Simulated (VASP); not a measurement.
# LiPb (Pm-3m) in VASP: a series of runs, part 2 of 2

VASP 6.6.1. The steps go on from the part before.

## (3) Relaxation of cell and atoms, PBEsol, target pressure 2 GPa, at which the enthalpy is minimised

INCAR

```
ALGO = Normal
EDIFF = 1E-6
EDIFFG = -0.002
ENCUT = 600
GGA = PS
IBRION = 2
ISIF = 3
ISMEAR = -1
LASPH = True
LCHARG = False
LREAL = False
LWAVE = False
NELM = 60
NSW = 100
PREC = Accurate
PSTRESS = 20.0
SIGMA = 0.1
```

KPOINTS

```
k-points
0
Gamma
  14 14 14
```

POSCAR

```
LiPb
1.0
    3.5125661607      0.0000000000      0.0000000000
    0.0000000000      3.5125661607      0.0000000000
    0.0000000000      0.0000000000      3.5125661607
Li Pb
1 1
Direct
    0.5000000000      0.5000000000      0.5000000000
    0.0000000000      0.0000000000      0.0000000000
```

Potentials or basis: VASP PAW PBE potentials, release 64 (Li_sv, Pb_d).

Launch:

```console
$ cat potpaw_PBE.64/Li_sv/POTCAR potpaw_PBE.64/Pb_d/POTCAR > POTCAR
$ mpirun -np 1 vasp_std > vasp.out
```

OUTCAR:

```text
EDIFF = 1E-6
   EDIFFG = -0.002
   ENCUT = 600
   GGA = PS
   IBRION = 2
   ISIF = 3
   ISMEAR = -1
   LASPH = True
   LREAL = False
   NELM = 60
   NSW = 100
   PREC = Accurate
   PSTRESS = 20.0

 ion  position               nearest neighbor table
   1  0.500  0.500  0.500-   2 3.04   2 3.04   2 3.04   2 3.04   2 3.04   2 3.04   2 3.04   2 3.04

   2  0.000  0.000  0.000-   1 3.04   1 3.04   1 3.04   1 3.04   1 3.04   1 3.04   1 3.04   1 3.04

  LATTYP: Found a simple cubic cell.
 ALAT       =     3.5125661607

  Lattice vectors:

 A1 = (   3.5125661607,   0.0000000000,   0.0000000000)
 A2 = (   0.0000000000,   3.5125661607,   0.0000000000)
 A3 = (   0.0000000000,   0.0000000000,   3.5125661607)

Analysis of symmetry for initial positions (statically):
[... 415 lines left out ...]
 fundamental gap:      0.0203381513
 Fermi energy:         6.1080476583

 k-point     1 :       0.0000    0.0000    0.0000
  band No.  band energies     occupation
      1     -39.8604      2.00000
      2     -10.8090      2.00000
      3     -10.8090      2.00000
      4     -10.4974      2.00000
      5     -10.4974      2.00000
      6     -10.4974      2.00000
      7      -4.8042      2.00000
      8       8.4546      0.00000
      9       8.4546      0.00000
     10       8.4546      0.00000
     11      12.2383      0.00000
     12      12.7594      0.00000
[... 331 lines left out ...]
 k-point    24 :       0.3571    0.2143    0.0000
  band No.  band energies     occupation
      1     -39.8583      2.00000
      2     -10.7288      2.00000
      3     -10.6259      2.00000
      4     -10.5724      2.00000
      5     -10.5359      2.00000
      6     -10.5272      2.00000
      7      -3.0872      2.00000
      8       3.3013      2.00000
      9       6.4432      0.06766
     10      10.8259      0.00000
     11      11.3984      0.00000
     12      14.1185      0.00000

 [... further k-points ...]

------------------------ aborting loop because EDIFF is reached ----------------------------------------

  FORCE on cell =-STRESS in cart. coord.  units (eV):
  Direction    XX          YY          ZZ          XY          YZ          ZX
  --------------------------------------------------------------------------------------
  -------------------------------------------------------------------------------------
  Total        0.5151964      0.5151964      0.5151964      0.0000000     -0.0000000     -0.0000000
  in kB       20.0520136     20.0520136     20.0520136      0.0000000     -0.0000000     -0.0000000
  external PRESSURE =       0.0520136 kB  Pullay stress =      20.0000000 kB
[... 21 lines left out ...]
  energy  without entropy=       -6.5376879413  energy(sigma->0) =       -6.54756852

  enthalpy is  TOTEN    =        -6.0435890880 eV   P V=        0.5138600025

 reached required accuracy - stopping structural energy minimisation
```

CONTCAR:

```text
LiPb
   1.00000000000000
     3.4528295022808950    0.0000000000000000    0.0000000000000000
    -0.0000000000000000    3.4528295022808946   -0.0000000000000000
    -0.0000000000000000   -0.0000000000000000    3.4528295022808946
  Li              Pb
     1     1
Direct
     0.5000000000000000    0.5000000000000000    0.5000000000000000
     1.0000000000000000    0.0000000000000000    0.0000000000000000

  0.00000000E+00  0.00000000E+00  0.00000000E+00
  0.00000000E+00  0.00000000E+00  0.00000000E+00
```

It took 1.7 min on 1 thread of AMD EPYC 9R45 (Zen 5), shared host; peak memory 0.2 GiB.

Results:

```
Free energy                                            : -6.5574 eV
Relaxed volume                                         : 20.58 Å³/atom
Relaxed cell                                           : a = 3.453 Å, b = 3.453 Å, c = 3.453 Å, α = 90.00°, β = 90.00°, γ = 90.00°
Space group after relaxing (to 0.05 Å)                 : Pm-3m (No. 221)
Energy change on relaxing (the enthalpy is what falls) : +6.2 meV/atom
Ionic steps                                            : 7
Pressure after relaxing                                : 2.0 GPa
```

Step by step:
```tsv
step	energy change (eV)	largest force (eV/Å)	pressure (GPa)	volume (Å³)
1	0.0000	0.0000	-0.07	43.34
2	0.0076	0.0000	1.55	41.61
3	0.0118	0.0000	1.94	41.22
4	0.0126	0.0000	1.95	41.16
5	0.0142	0.0000	2.15	41.03
6	0.0131	0.0000	2.06	41.12
7	0.0125	0.0000	2.01	41.16
```

Final structure:
```xyz
2
Lattice="3.4528 0.0000 0.0000 0.0000 3.4528 0.0000 0.0000 0.0000 3.4528" Properties=species:S:1:pos:R:3 pbc="T T T"
Li    1.7264    1.7264    1.7264
Pb    3.4528    0.0000    0.0000
```

Levels at points of the mesh, in eV from the Fermi level:
```tsv
k point	band 5	band 6	band 7	band 8	band 9	band 10	band 11	band 12
(0.00, 0.00, 0.00)	-16.61	-16.61	-10.91	2.35	2.35	2.35	6.13	6.65
(0.50, 0.00, 0.00)	-16.65	-16.60	-9.22	-4.27	4.91	4.91	6.40	7.56
(0.50, 0.50, 0.00)	-16.69	-16.46	-7.31	-3.03	-3.03	2.37	7.01	8.62
(0.50, 0.50, 0.50)	-16.45	-16.45	-5.52	-0.69	-0.69	-0.69	2.51	2.51
```

Caveat: the cutoff is under 1.25 times the usual one of these potentials, so pressure, stress and relaxed cells hold a basis-set (Pulay) error; the cell is relaxed towards a set pressure, so the enthalpy falls and the energy may rise; the PAW data sets were made with another functional, which shifts forces and pressure a little; spin-orbit coupling is left out, which moves the levels of the heavy elements.

## (4) Relaxation of cell and atoms, PBEsol, target pressure 4 GPa, at which the enthalpy is minimised

INCAR

```
ALGO = Normal
EDIFF = 1E-7
EDIFFG = -0.002
ENCUT = 600
GGA = PS
IBRION = 2
ISIF = 3
ISMEAR = -1
LASPH = T
LCHARG = F
LREAL = F
LWAVE = F
NELM = 60
NSW = 100
PREC = Accurate
PSTRESS = 40.0
SIGMA = 0.1
```

KPOINTS is that of step 3.

POSCAR is that of step 3.

Launch:

```console
$ cat potpaw_PBE.64/Li_sv/POTCAR potpaw_PBE.64/Pb_d/POTCAR > POTCAR
$ mpirun -np 1 vasp_std > vasp.out
```

It took 99 s on 1 thread of AMD EPYC 9R45 (Zen 5), shared host; peak memory 0.2 GiB.

Results (log left out):

```yaml
Free_energy: -6.5268 eV
Relaxed_volume: 19.76 Å³/atom
Relaxed_cell: a = 3.406 Å, b = 3.406 Å, c = 3.406 Å, α = 90.00°, β = 90.00°, γ = 90.00°
Space_group_after_relaxing_to_0.05_Å: Pm-3m (No. 221)
Energy_change_on_relaxing_the_enthalpy_is_what_falls: +21.6 meV/atom
Ionic_steps: 5
Pressure_after_relaxing: 4.0 GPa
```

Step by step:
```tsv
step	energy change (eV)	largest force (eV/Å)	pressure (GPa)	volume (Å³)
1	0.0000	0.0000	-0.07	43.34
2	0.0324	0.0000	3.40	39.98
3	0.0426	0.0000	3.97	39.53
4	0.0445	0.0000	4.08	39.46
5	0.0431	0.0000	4.00	39.51
```

Final structure:
```
Li Pb
1.0
     3.40596    0.00000    0.00000
     0.00000    3.40596    0.00000
     0.00000    0.00000    3.40596
Li Pb
1 1
Direct
  0.50000 0.50000 0.50000
  0.00000 0.00000 0.00000
```

Levels at points of the mesh, in eV from the Fermi level:
| k point | band 5 | band 6 | band 7 | band 8 | band 9 | band 10 | band 11 | band 12 |
| --- | --- | --- | --- | --- | --- | --- | --- | --- |
| (0.00, 0.00, 0.00) | -16.65 | -16.65 | -11.17 | 2.37 | 2.37 | 2.37 | 6.52 | 6.76 |
| (0.50, 0.00, 0.00) | -16.71 | -16.64 | -9.37 | -4.46 | 5.08 | 5.08 | 6.66 | 7.69 |
| (0.50, 0.50, 0.00) | -16.74 | -16.48 | -7.31 | -3.20 | -3.20 | 2.42 | 7.33 | 8.71 |
| (0.50, 0.50, 0.50) | -16.47 | -16.47 | -5.39 | -0.75 | -0.75 | -0.75 | 2.50 | 2.50 |

Caveat: the cutoff is under 1.25 times the usual one of these potentials, so pressure, stress and relaxed cells hold a basis-set (Pulay) error; the cell is relaxed towards a set pressure, so the enthalpy falls and the energy may rise; the PAW data sets were made with another functional, which shifts forces and pressure a little; spin-orbit coupling is left out, which moves the levels of the heavy elements.

## (5) Summary

```tsv
cell	gap on the mesh (eV)	pressure (GPa)
relaxed to 1 GPa	none	1.0
relaxed to 2 GPa	none	2.0
relaxed to 4 GPa	none	4.0
```

Alike in all rows: task relaxation of cell and atoms; level PBEsol; potentials or basis VASP PAW PBE potentials, release 64 (Li_sv, Pb_d); no spin polarisation; k mesh 14 × 14 × 14; cutoff (eV) 600; smearing fermi-dirac 0.1 eV.

Caveats: the cutoff is under 1.25 times the usual one of these potentials, so pressure, stress and relaxed cells hold a basis-set (Pulay) error; the cell is relaxed towards a set pressure, so the enthalpy falls and the energy may rise; the PAW data sets were made with another functional, which shifts forces and pressure a little; spin-orbit coupling is left out, which moves the levels of the heavy elements.

Absolute energies hang on the potentials; compare differences alone.
